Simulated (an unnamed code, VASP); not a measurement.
# ScF3 in two plane-wave programs

One calculation is typed for both programs; each brings its own data sets and cutoff. How far apart do they land? The cell is taken from a series of VASP runs on this material, whose earlier steps may have relaxed, scaled or displaced it; both programs get it as it stands.

Calculated with the unnamed code; plane waves, with VASP 6.6.1 beside it; relaxation of cell and atoms at HSE06.

**1. Set-up**

It takes space group Pm-3m (No. 221, cubic). The conventional cell has a = 4.052 Å, b = 4.052 Å, c = 4.052 Å, α = 90.00°, β = 90.00°, γ = 90.00°. Nearest to Sc lie 6 F at 2.03 Å. F has 2 Sc at 2.03 Å nearest. Farther neighbours and most contacts between anions are not listed.

As a file:

```
Sc F
1.0
     4.05218    0.00000    0.00000
     0.00000    4.05218    0.00000
     0.00000    0.00000    4.05218
Sc F
1 3
Cartesian
  0.0000 0.0000 0.0000
  0.0000 0.0000 2.0261
  0.0000 2.0261 0.0000
  2.0261 0.0000 0.0000
```

**2. VASP: relaxation of cell and atoms, HSE06**

The relaxed volume is the usual yardstick between codes: its relative difference is about their pressure difference at one cell divided by the bulk modulus.

Lines of VASP's logs that name or quote its potential files are left out.

The run reads the wave functions of an earlier VASP run, which isn't shown here.

INCAR

```
SYSTEM = ScF3
PREC = Accurate
ENCUT = 520
EDIFF = 1E-06
NELM = 100
ISMEAR = 0
SIGMA = 0.03
LREAL = .FALSE.
ALGO = Normal
LHFCALC = .TRUE.
AEXX = 0.25
GGA = PE
HFSCREEN = 0.2
LASPH = .TRUE.
NBANDS = 22
PRECFOCK = Fast
LORBIT = 11
LWAVE = .FALSE.
LCHARG = .FALSE.
KPAR = 4
IBRION = 2
NSW = 50
ISIF = 3
EDIFFG = -0.004
```

POSCAR

```
ScF3
1.0
    4.0521798115      0.0000000000      0.0000000000
    0.0000000000      4.0521798115      0.0000000000
    0.0000000000      0.0000000000      4.0521798115
Sc F
1 3
Direct
    0.0000000000      0.0000000000      0.0000000000
    0.0000000000      0.0000000000      0.5000000000
    0.0000000000      0.5000000000      0.0000000000
    0.5000000000      0.0000000000      0.0000000000
```

KPOINTS

```
Automatic mesh
0
Gamma
4 4 4
0 0 0
```

Potentials, in the order of the species: Sc_sv and F (PBE family, release 64).

Command:

```console
$ mpirun -np 4 vasp_std
```

Numbers of over 12 decimals in the logs are rounded to 6 here.

The log of the run:

```text
[banner, memory and clock lines left out]
running    4 mpi-ranks, on    1 nodes
 distrk:  each k-point on    1 cores,    4 groups
 distr:  one band on    1 cores,    1 groups

 POSCAR found type information on POSCAR ScF
 POSCAR found :  2 types and       4 ions
 LDA part: xc-table for (Slater+PW92), standard interpolation
 found WAVECAR, reading the header
 POSCAR, INCAR and KPOINTS ok, starting setup
 FFT: planning ... GRIDC
 FFT: planning ... GRID_SOFT
 FFT: planning ... GRID
 reading WAVECAR
 the WAVECAR file was read successfully
 initial charge from wavefunction
 entering main loop
       N       E                     dE             d eps       ncg     rms          rms(c)
DAV:   1    -0.341677641755E+02   -0.34168E+02   -0.76954E-01   608   0.177E+01    0.222E+00
DAV:   2    -0.340749114629E+02    0.92853E-01   -0.18908E-01   600   0.611E+00    0.979E-01
DAV:   3    -0.340730207235E+02    0.18907E-02   -0.64892E-02   668   0.291E+00    0.645E-01
DAV:   4    -0.340722409366E+02    0.77979E-03   -0.21945E-03   568   0.483E-01    0.378E-01
DAV:   5    -0.340715049215E+02    0.73602E-03   -0.17360E-03   524   0.351E-01    0.193E-01
DAV:   6    -0.340713894542E+02    0.11547E-03   -0.17024E-04   668   0.145E-01    0.107E-01
DAV:   7    -0.340713375034E+02    0.51951E-04   -0.17495E-05   688   0.772E-02    0.637E-02
DAV:   8    -0.340713259362E+02    0.11567E-04   -0.87399E-06   662   0.403E-02    0.388E-02
DAV:   9    -0.340713231779E+02    0.27583E-05   -0.21401E-06   396   0.192E-02    0.222E-02
DAV:  10    -0.340713228809E+02    0.29703E-06   -0.17975E-06   350   0.152E-02
   1 F= -.34071323E+02 E0= -.34071323E+02  d E =-.340713E+02
 curvature:   0.00 expect dE= 0.000E+00 dE for cont linesearch  0.000E+00
 trial: gam= 0.00000 g(F)=  0.000E+00 g(S)=  0.180E-02 ort = 0.000E+00 (trialstep = 0.100E+01)
 search vector abs. value=  0.180E-02
 bond charge predicted
       N       E                     dE             d eps       ncg     rms          rms(c)
DAV:   1    -0.340862778962E+02   -0.14955E-01   -0.42391E-01   528   0.683E+00    0.108E+00
DAV:   2    -0.340736666229E+02    0.12611E-01   -0.18997E-02   480   0.119E+00    0.452E-01
DAV:   3    -0.340721216731E+02    0.15449E-02   -0.10239E-02   490   0.824E-01    0.147E-01
DAV:   4    -0.340718882902E+02    0.23338E-03   -0.73353E-04   608   0.442E-01    0.591E-02
DAV:   5    -0.340718159076E+02    0.72383E-04   -0.14654E-04   628   0.221E-01    0.336E-02
DAV:   6    -0.340718119518E+02    0.39557E-05   -0.21653E-05   604   0.644E-02    0.233E-02
DAV:   7    -0.340718103800E+02    0.15719E-05   -0.42549E-06   466   0.190E-02    0.147E-02
DAV:   8    -0.340718108540E+02   -0.47405E-06   -0.11373E-06   318   0.971E-03
   2 F= -.34071811E+02 E0= -.34071811E+02  d E =-.487973E-03
 trial-energy change:   -0.000488  1 .order   -0.000505   -0.001796    0.000785
 step:   0.6872(harm=  0.6957)  dis= 0.00000  next Energy=   -34.071934 (dE=-0.611E-03)
 bond charge predicted
       N       E                     dE             d eps       ncg     rms          rms(c)
DAV:   1    -0.340733508122E+02   -0.15404E-02   -0.41702E-02   528   0.214E+00    0.336E-01
DAV:   2    -0.340721249589E+02    0.12259E-02   -0.18489E-03   498   0.380E-01    0.142E-01
DAV:   3    -0.340719742990E+02    0.15066E-03   -0.10097E-03   488   0.258E-01    0.467E-02
DAV:   4    -0.340719525668E+02    0.21732E-04   -0.73211E-05   592   0.138E-01    0.181E-02
DAV:   5    -0.340719449932E+02    0.75736E-05   -0.14632E-05   628   0.693E-02    0.975E-03
DAV:   6    -0.340719437188E+02    0.12744E-05   -0.19189E-06   432   0.200E-02    0.693E-03
DAV:   7    -0.340719429351E+02    0.78370E-06   -0.41084E-07   256   0.658E-03
   3 F= -.34071943E+02 E0= -.34071943E+02  d E =-.620054E-03
 curvature:  -0.35 expect dE=-0.445E-06 dE for cont linesearch -0.445E-06
 trial: gam= 0.00000 g(F)=  0.698E-53 g(S)=  0.128E-05 ort =-0.479E-04 (trialstep = 0.937E+00)
 search vector abs. value=  0.128E-05
 reached required accuracy - stopping structural energy minimisation
```

Hardware: 4 MPI ranks of AMD EPYC 7R43 (Zen 3), shared host.

OUTCAR, selected parts (step 2):

```text
ion  position               nearest neighbor table
   1  0.000  0.000  0.000-   2 2.03   3 2.03   4 2.03   2 2.03   3 2.03   4 2.03
   2  0.000  0.000  0.500-   1 2.03   1 2.03
   3  0.000  0.500  0.000-   1 2.03   1 2.03
   4  0.500  0.000  0.000-   1 2.03   1 2.03

  LATTYP: Found a simple cubic cell.
 ALAT       =     4.0521798115

 Subroutine GETGRP returns: Found 48 space group operations
 (whereof 48 operations were pure point group operations)

The static configuration has the point symmetry O_h .

 Found     10 irreducible k-points:

   k-points           NKPTS =     10   k-points in BZ     NKDIM =     64   number of bands    NBANDS=     22

   dimension x,y,z NGX =    30 NGY =   30 NGZ =   30
   dimension x,y,z NGXF=    60 NGYF=   60 NGZF=   60

   ENCUT  =  520.0 eV  38.22 Ry    6.18 a.u.   7.53  7.53  7.53*2*pi/ulx,y,z

   NELECT =      32.0000    total number of electrons

 k-points in reciprocal lattice and weights: Automatic mesh
   0.00000000  0.00000000  0.00000000       0.016
   0.25000000  0.00000000  0.00000000       0.094
   0.50000000  0.00000000  0.00000000       0.047
   0.25000000  0.25000000  0.00000000       0.188
   0.50000000  0.25000000  0.00000000       0.188
   0.50000000  0.50000000  0.00000000       0.047
   0.25000000  0.25000000  0.25000000       0.125
   0.50000000  0.25000000  0.25000000       0.188
   0.50000000  0.50000000  0.25000000       0.094
   0.50000000  0.50000000  0.50000000       0.016

  exchange ACFDT corr.  =         0.00000000  see jH, gK, PRB 81, 115126

 average (electrostatic) potential at core
       1 -46.5836       2 -72.3843       3 -72.3843       4 -72.3843

 E-fermi :  -4.9682

 k-point     1 :       0.0000    0.0000    0.0000
  band No.  band energies     occupation
    ...
     12      -5.8192      2.00000
     13      -5.8192      2.00000
     14      -5.7335      2.00000
     15      -5.7335      2.00000
     16      -5.7335      2.00000
     17       3.5141      0.00000
     18       3.5141      0.00000
     19       3.5141      0.00000
     20       4.6590      0.00000
     21       5.1040      0.00000
    ...

 k-point     2 :       0.2500    0.0000    0.0000
  band No.  band energies     occupation
    ...
     12      -6.0409      2.00000
     13      -6.0409      2.00000
     14      -5.8770      2.00000
     15      -5.7590      2.00000
     16      -5.7590      2.00000
     17       3.5357      0.00000
     18       3.9548      0.00000
     19       3.9548      0.00000
     20       5.1198      0.00000
     21       5.3592      0.00000
    ...

 k-point     3 :       0.5000    0.0000    0.0000
  band No.  band energies     occupation
    ...
     12      -6.3452      2.00000
     13      -6.3452      2.00000
     14      -5.9339      2.00000
     15      -5.7577      2.00000
     16      -5.7577      2.00000
     17       3.5574      0.00000
     18       4.4027      0.00000
     19       4.4027      0.00000
     20       5.1348      0.00000
     21       6.3128      0.00000
    ...

  Total        0.0059474      0.0059474      0.0059474     -0.0000000     -0.0000000      0.0000000
  in kB        0.1440053      0.1440053      0.1440053     -0.0000000     -0.0000000      0.0000000
  external PRESSURE =       0.1440053 kB  Pullay stress =       0.0000000 kB

  energy-cutoff  :      520.00
  volume of cell :       66.17
      direct lattice vectors                 reciprocal lattice vectors
     4.044698793 -0.000000000 -0.000000000     0.247237199  0.000000000 -0.000000000
    -0.000000000  4.044698793 -0.000000000     0.000000000  0.247237199 -0.000000000
     0.000000000  0.000000000  4.044698793     0.000000000  0.000000000  0.247237199

 POSITION                                       TOTAL-FORCE (eV/Angst)
 -----------------------------------------------------------------------------------
      0.00000      0.00000      0.00000         0.000000      0.000000      0.000000
      0.00000      0.00000      2.02235        -0.000000      0.000000      0.000000
     -0.00000      2.02235     -0.00000        -0.000000      0.000000      0.000000
      2.02235     -0.00000     -0.00000         0.000000      0.000000      0.000000
 -----------------------------------------------------------------------------------
    total drift:                               -0.000002     -0.000004     -0.000008

  FREE ENERGIE OF THE ION-ELECTRON SYSTEM (eV)
  ---------------------------------------------------
  free  energy   TOTEN  =       -34.0719429351 eV

  energy  without entropy=      -34.0719429351  energy(sigma->0) =      -34.07194294

 reached required accuracy - stopping structural energy minimisation

 total charge
# of ion       s       p       d       tot
------------------------------------------
    1        2.183   6.251   0.833   9.266
    2        1.744   4.432   0.000   6.177
    3        1.744   4.432   0.000   6.177
    4        1.744   4.432   0.000   6.177
--------------------------------------------------
tot          7.416  19.548   0.833  27.797

[... 3 further parts left out ...]
```

CONTCAR:

```
ScF3
   1.00000000000000
     4.0446987932104834   -0.0000000000000000   -0.0000000000000000
    -0.0000000000000000    4.0446987932104834   -0.0000000000000000
     0.0000000000000000    0.0000000000000000    4.0446987932104834
  Sc              F
     1     3
Direct
     0.0000000000000000    0.0000000000000000    0.0000000000000000
     0.0000000000000000    0.0000000000000000    0.5000000000000000
     0.0000000000000000    0.5000000000000000    0.0000000000000000
     0.5000000000000000    0.0000000000000000    0.0000000000000000
```

(Continued in part 2 of 2.)

[Lines on the potential files, build, host, timing and source positions are cut from VASP's logs without a mark.]

[Logs are printed without paths, hosts, clocks, repeated set-up lines and the standing remarks that a program may print on its own settings, such as how far it seeks lower states.]

[Hosts, paths, dates, database ids (printed as entryN), source tags and the programs' standing remarks are cut or masked in the printed files.]
